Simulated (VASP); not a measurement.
# Zr2BN (R-3m) in VASP: notebook

Runs on Zr2BN. Level: PBEsol. Tasks: single point.

All numbers are computed with VASP 6.6.1; they aren't measurements. Logs are shortened: lines on timing, memory, paths and dates and some standing lists are left out, and cuts for length are marked.

**1. The crystal as given**

The structure is trigonal, space group R-3m (No. 166). Conventional cell: a = 3.336 Å, b = 3.336 Å, c = 16.606 Å, α = 90.00°, β = 90.00°, γ = 120.00°. Around Zr (site symmetry 3m) lie 3 N at 2.35 Å and 3 B at 2.40 Å. Around B (site symmetry -3m) lie 6 Zr at 2.40 Å. N (site symmetry -3m) has 6 Zr at 2.35 Å as nearest neighbours.

The cell comes from a database or a generator and needn't be the stable form of this composition.

**2. Single point, PBEsol**

INCAR reads:

```
SYSTEM = Zr2BN
PREC = Accurate
ENCUT = 520
EDIFF = 1E-6
ISMEAR = 0
SIGMA = 0.05
LREAL = .False.
LASPH = .True.
NELM = 100
ALGO = Normal
ISIF = 2
LWAVE = .False.
LCHARG = .False.
GGA = PS
NBANDS = 24
```

KPOINTS reads:

```
Automatic mesh
0
Gamma
  7 7 7
  0 0 0
```

POSCAR reads:

```
Zr2BN
1.0
    1.6677800000      0.9628900000      5.5354400000
   -1.6677800000      0.9628900000      5.5354400000
    0.0000000000     -1.9257900000      5.5354400000
Zr B N
2 1 1
Direct
    0.2524600000      0.2524600000      0.2524600000
    0.7475400000      0.7475400000      0.7475400000
    0.5000000000      0.5000000000      0.5000000000
    0.0000000000      0.0000000000      0.0000000000
```

Potentials or basis: VASP PAW PBE potentials, release 64 (Zr_sv, B, N).

Launch:

```bash
cat potpaw_PBE.64/Zr_sv/POTCAR potpaw_PBE.64/B/POTCAR potpaw_PBE.64/N/POTCAR > POTCAR
mpirun -np 1 vasp_std > vasp.out
```

OUTCAR:

```text
SYSTEM = Zr2BN
   PREC = Accurate
   ENCUT = 520
   EDIFF = 1E-6
   ISMEAR = 0
   LREAL = .False.
   LASPH = .True.
   NELM = 100
   ISIF = 2
   GGA = PS

 ion  position               nearest neighbor table
   1  0.252  0.252  0.252-   4 2.35   4 2.35   4 2.35   3 2.40   3 2.40   3 2.40   2 3.31   2 3.31
                             2 3.31   2 3.44   2 3.44   2 3.44
   2  0.748  0.748  0.748-   4 2.35   4 2.35   4 2.35   3 2.40   3 2.40   3 2.40   1 3.31   1 3.31
                             1 3.31   1 3.44   1 3.44   1 3.44
   3  0.500  0.500  0.500-   1 2.40   1 2.40   2 2.40   2 2.40   1 2.40   2 2.40
   4  0.000  0.000  0.000-   2 2.35   2 2.35   1 2.35   1 2.35   2 2.35   1 2.35

  LATTYP: Found a trigonal (rhomboedric) cell.
 ALAT       =     5.8608654032
 COS(alpha) =     0.8380488549

  Lattice vectors:

 A1 = (   1.6677800000,   0.9628900000,   5.5354400000)
 A2 = (  -1.6677800000,   0.9628900000,   5.5354400000)
 A3 = (   0.0000000000,  -1.9257900000,   5.5354400000)

Analysis of symmetry for initial positions (statically):
=====================================================================
 Subroutine PRICEL returns:
 Original cell was already a primitive cell.

 Routine SETGRP: Setting up the symmetry group for a
 trigonal (rhombohedral) supercell.

 Subroutine GETGRP returns: Found 12 space group operations
 (whereof 12 operations were pure point group operations)
 out of a pool of 12 trial point group operations.

The static configuration has the point symmetry D_3d.

Analysis of symmetry for dynamics (positions and initial velocities):
=====================================================================
 Subroutine PRICEL returns:
 Original cell was already a primitive cell.

 Routine SETGRP: Setting up the symmetry group for a
 trigonal (rhombohedral) supercell.

 Subroutine GETGRP returns: Found 12 space group operations
 (whereof 12 operations were pure point group operations)
 out of a pool of 12 trial point group operations.

The dynamic configuration has the point symmetry D_3d.

 Subroutine INISYM returns: Found 12 space group operations
 (whereof 12 operations are pure point group operations),
 and found     1 'primitive' translations

----------------------------------------------------------------------------------------

                                     Primitive cell

  volume of cell :      53.3360

  direct lattice vectors                    reciprocal lattice vectors
     1.667780000  0.962890000  5.535440000     0.299799734  0.173089439  0.060218142
    -1.667780000  0.962890000  5.535440000    -0.299799734  0.173089439  0.060218142
     0.000000000 -1.925790000  5.535440000     0.000000000 -0.346178878  0.060217829

  length of vectors
     5.860865403  5.860865403  5.860867096     0.351377374  0.351377374  0.351377293

  position of ions in fractional coordinates (direct lattice)
     0.252460000  0.252460000  0.252460000
     0.747540000  0.747540000  0.747540000
     0.500000000  0.500000000  0.500000000
     0.000000000  0.000000000  0.000000000

  ion indices of the primitive-cell ions
   primitive index   ion index
                 1           1
                 2           2
                 3           3
                 4           4

----------------------------------------------------------------------------------------

 KPOINTS: Automatic mesh

Automatic generation of k-mesh.
 Grid dimensions read from file:
 generate k-points for:    7    7    7

 Generating k-lattice:

  Cartesian coordinates                     Fractional coordinates (reciprocal lattice)
     0.042828533  0.024727063  0.008602592     0.142857143  0.000000000  0.000000000
    -0.042828533  0.024727063  0.008602592     0.000000000  0.142857143  0.000000000
     0.000000000 -0.049454125  0.008602547     0.000000000  0.000000000  0.142857143

  Length of vectors
     0.050196768  0.050196768  0.050196756

  Shift w.r.t. Gamma in fractional coordinates (k-lattice)
     0.000000000  0.000000000  0.000000000

 Subroutine IBZKPT returns following result:
 ===========================================

 Found     44 irreducible k-points:

 Following reciprocal coordinates:
            Coordinates               Weight
  0.000000  0.000000  0.000000      1.000000
  0.142857 -0.000000 -0.000000      6.000000
  0.285714 -0.000000 -0.000000      6.000000
  0.428571  0.000000  0.000000      6.000000
  0.142857  0.142857 -0.000000      6.000000
  0.285714  0.142857 -0.000000     12.000000
[... 16 lines left out ...]
  0.285714  0.285714  0.142857      6.000000
  0.428571  0.285714  0.142857     12.000000
 [... further k-points ...]
   k-points           NKPTS =     44   k-points in BZ     NKDIM =     44   number of bands    NBANDS=     24
   number of dos      NEDOS =    301   number of ions     NIONS =      4
   total plane-waves  NPLWV = 110592
   dimension x,y,z NGX =    48 NGY =   48 NGZ =   48
   dimension x,y,z NGXF=    96 NGYF=   96 NGZF=   96
   ions per type =               2   1   1
   NGX,Y,Z   is equivalent  to a cutoff of  13.62, 13.62, 13.62 a.u.
   NGXF,Y,Z  is equivalent  to a cutoff of  27.23, 27.23, 27.23 a.u.
 SYSTEM =  Zr2BN
   PREC   = accura    normal or accurate (medium, high low for compatibility)
   ISTART =      0    job   : 0-new  1-cont  2-samecut
   ICHARG =      2    charge: 1-file 2-atom 10-const
   ISPIN  =      1    spin polarized calculation?
   LNONCOLLINEAR =      F non collinear calculations
   LSORBIT =      F    spin-orbit coupling
   LASPH  =      T    aspherical Exc in radial PAW
   ENCUT  =  520.0 eV  38.22 Ry    6.18 a.u.  10.90 10.90 10.90*2*pi/ulx,y,z
   NELM   =    100;   NELMIN=  2; NELMDL= -5     # of ELM steps
   EDIFF  = 0.1E-05   stopping-criterion for ELM
   LREAL  =      F    real-space projection
   EDIFFG = 0.1E-04   stopping-criterion for IOM
   NSW    =      0    number of steps for IOM
   IBRION =     -1    ionic relax: 0-MD 1-quasi-New 2-CG
   NFREE  =      0    steps in history (QN), initial steepest desc. (CG)
   ISIF   =      2    stress and relaxation
   ISYM   =      2    0-nonsym 1-usesym 2-fastsym
   POTIM  = 0.5000    time-step for ionic-motion
   TEBEG  =    0.0;   TEEND  =   0.0 temperature during run
   PSTRESS=    0.0 pullay stress
   NELECT =      32.0000    total number of electrons
   NUPDOWN=      -1.0000    fix difference up-down
   EMIN   =  10.00;   EMAX   =-10.00  energy-range for DOS
   EFERMI =   0.00;   METHOD = LEGACY
   ISMEAR =     0;   SIGMA  =   0.05  broadening in eV -4-tet -1-fermi 0-gaus
   EFERMI_NEDOS =   21; number of points for ismear=-14 and -15
   IALGO  =     38    algorithm
   IMIX   =      4    mixing-type and parameters
     AMIX     =   0.40;   BMIX     =  1.00
     AMIX_MAG =   1.60;   BMIX_MAG =  1.00
  volume/ion in A,a.u.               =      13.33        89.98
  Fermi-wavevector in a.u.,A,eV,Ry     =   1.380760  2.609257 25.939464  1.906497
  Thomas-Fermi vector in A             =   2.505607
   LORBIT       =      0    0 simple, 1 ext, 2 COOP (PROOUT), +10 PAW based schemes
   GGA     = PS    functional components
   LHFCALC =     F    Hartree Fock is set to
   AEXX    =    0.0000 exact exchange contribution
   IVDW    =     0    specifies the selected vdW correction
   LEPSILON=     F    determine dielectric tensor
   LRPA    =     F    only Hartree local field effects (RPA)
 non-spin polarized calculation
 Gauss-broadening in eV      SIGMA  =   0.05
  energy-cutoff  :      520.00
  volume of cell :       53.34
 maximum number of plane-waves:      1452
 NGX is ok and might be reduce to    48
   NGX = 21   NGY = 21   NGZ = 21

 number of electron      32.0000000 magnetization

 Free energy of the ion-electron system (eV)
  ---------------------------------------------------
  ext. energy  EPLUGINS =         0.00000000
  ---------------------------------------------------
  free energy    TOTEN  =       -38.71792484 eV

  energy without entropy =      -38.71625428  energy(sigma->0) =      -38.71708956

 E-fermi :   9.4231     XC(G=0): -12.0991

 val. band max:        9.3995219623   @ k =   0.2857   0.1429   0.1429
 cond. band min:       9.4505388811   @ k =   0.1429  -0.0000  -0.0000
 fundamental gap:      0.0510169188
 Fermi energy:         9.4230590192

 k-point     1 :       0.0000    0.0000    0.0000
  band No.  band energies     occupation
      1     -38.9579      2.00000
      2     -38.8685      2.00000
      3     -17.5392      2.00000
      4     -16.7794      2.00000
      5     -16.7794      2.00000
      6     -16.7440      2.00000
[... 16 lines left out ...]
     23      13.4930      0.00000
     24      13.8257      0.00000

 k-point     2 :       0.1429   -0.0000   -0.0000
  band No.  band energies     occupation
      1     -38.9414      2.00000
      2     -38.8608      2.00000
      3     -17.4793      2.00000
      4     -16.8964      2.00000
      5     -16.8384      2.00000
      6     -16.8042      2.00000
[... 16 lines left out ...]
     23      13.2972      0.00000
     24      14.2824      0.00000

 k-point     3 :       0.2857   -0.0000   -0.0000
  band No.  band energies     occupation
      1     -38.9018      2.00000
      2     -38.8457      2.00000
      3     -17.3366      2.00000
      4     -17.1520      2.00000
      5     -17.0992      2.00000
      6     -16.8583      2.00000
[... 16 lines left out ...]
     23      14.1431      0.00000
     24      15.0708      0.00000
[... 514 lines left out ...]
 k-point    23 :       0.2857    0.2857    0.1429
  band No.  band energies     occupation
      1     -38.9323      2.00000
      2     -38.8701      2.00000
      3     -17.4089      2.00000
      4     -16.9446      2.00000
      5     -16.8454      2.00000
      6     -16.8213      2.00000
[... 16 lines left out ...]
     23      13.8679      0.00000
     24      14.5464      0.00000

 k-point    24 :       0.4286    0.2857    0.1429
  band No.  band energies     occupation
      1     -38.9035      2.00000
      2     -38.8594      2.00000
      3     -17.3362      2.00000
      4     -17.1120      2.00000
      5     -17.0042      2.00000
      6     -16.8442      2.00000
[... 16 lines left out ...]
     23      14.1646      0.00000
     24      14.6816      0.00000

 [... further k-points ...]

------------------------ aborting loop because EDIFF is reached ----------------------------------------

  FORCE on cell =-STRESS in cart. coord.  units (eV):
  Direction    XX          YY          ZZ          XY          YZ          ZX
  --------------------------------------------------------------------------------------
  -------------------------------------------------------------------------------------
  Total       -1.6643410     -1.6643414     -1.7489710      0.0000000      0.0000011      0.0000000
  in kB      -49.9956901    -49.9957006    -52.5379160      0.0000000      0.0000316      0.0000000
  external PRESSURE =     -50.8431023 kB  Pullay stress =       0.0000000 kB

 VOLUME and BASIS-vectors are now :
 -----------------------------------------------------------------------------
  energy-cutoff  :      520.00
  volume of cell :       53.34
      direct lattice vectors                 reciprocal lattice vectors
     1.667780000  0.962890000  5.535440000     0.299799734  0.173089439  0.060218142
    -1.667780000  0.962890000  5.535440000    -0.299799734  0.173089439  0.060218142
     0.000000000 -1.925790000  5.535440000     0.000000000 -0.346178878  0.060217829

 POSITION                                       TOTAL-FORCE (eV/Angst)
 -----------------------------------------------------------------------------------
      0.00000     -0.00000      4.19243        -0.000000     -0.000000      0.235681
      0.00000     -0.00001     12.41389        -0.000000      0.000000     -0.235681
      0.00000     -0.00000      8.30316        -0.000000      0.000000     -0.000000
      0.00000      0.00000      0.00000         0.000000      0.000000      0.000000
 -----------------------------------------------------------------------------------
    total drift:                                0.000000     -0.000000      0.000000

  FREE ENERGIE OF THE ION-ELECTRON SYSTEM (eV)
  ---------------------------------------------------
  free  energy   TOTEN  =       -38.7179248443 eV

  energy  without entropy=      -38.7162542760  energy(sigma->0) =      -38.71708956
```

Run time: 70 s. Hardware: 1 thread of Intel Xeon 6975P-C (Granite Rapids), shared host; peak memory 0.35 GiB.

What came out:

| Quantity | Value |
| --- | --- |
| Free energy | -38.7179 eV |
| Pressure | -5.1 GPa |
| Largest force | 0.236 eV/Å |
| Band gap on the k mesh | none (metal or under the smearing width) |

Forces in eV/Å, atoms in the order of the input:
```
Zr   0.000  0.000  0.236
Zr   0.000  0.000 -0.236
B    0.000  0.000  0.000
N    0.000  0.000  0.000
```

Stress tensor (GPa, compression positive):
```
-5.00  0.00  0.00
 0.00 -5.00  0.00
 0.00  0.00 -5.25
```

Caveat: the PAW data sets were made with another functional, which shifts forces and pressure a little.

**3. Single point, PBEsol**

INCAR reads:

```
PREC = Accurate
ENCUT = 520
EDIFF = 1E-6
ISMEAR = 0
SIGMA = 0.05
LREAL = False
LASPH = True
NELM = 80
ALGO = Normal
ISIF = 2
LWAVE = False
LCHARG = True
GGA = PS
LELF = True
LVHAR = True
NBANDS = 24
```

KPOINTS reads:

```
regular mesh
0
Gamma
  7 7 7
```

POSCAR is that of step 2.

Potentials or basis: VASP PAW PBE potentials, release 64 (Zr_sv, B, N).

Launch:

```bash
cat potpaw_PBE.64/Zr_sv/POTCAR potpaw_PBE.64/B/POTCAR potpaw_PBE.64/N/POTCAR > POTCAR
mpirun -np 1 vasp_std > vasp.out
```

Wall time 70 s (1 thread of Intel Xeon 6975P-C (Granite Rapids), shared host); peak memory 0.34 GiB.

The run converged. Its results:

```
Free energy            : -38.7179 eV
Pressure               : -5.1 GPa
Largest force          : 0.236 eV/Å
Band gap on the k mesh : none (metal or under the smearing width)
```

Forces in eV/Å, atoms in the order of the input:
```
Zr   0.000  0.000  0.236
Zr   0.000  0.000 -0.236
B    0.000  0.000  0.000
N    0.000  0.000  0.000
```

Stress tensor (GPa, compression positive):
```
-5.00  0.00  0.00
 0.00 -5.00  0.00
 0.00  0.00 -5.25
```

Levels at points of the mesh, in eV from the Fermi level:
| k point | band 14 | band 15 | band 16 | band 17 | band 18 | band 19 |
| --- | --- | --- | --- | --- | --- | --- |
| (0.00, 0.00, 0.00) | 0.20 | 0.59 | 0.76 | 0.76 | 1.06 | 1.06 |

Caveat: the PAW data sets were made with another functional, which shifts forces and pressure a little.
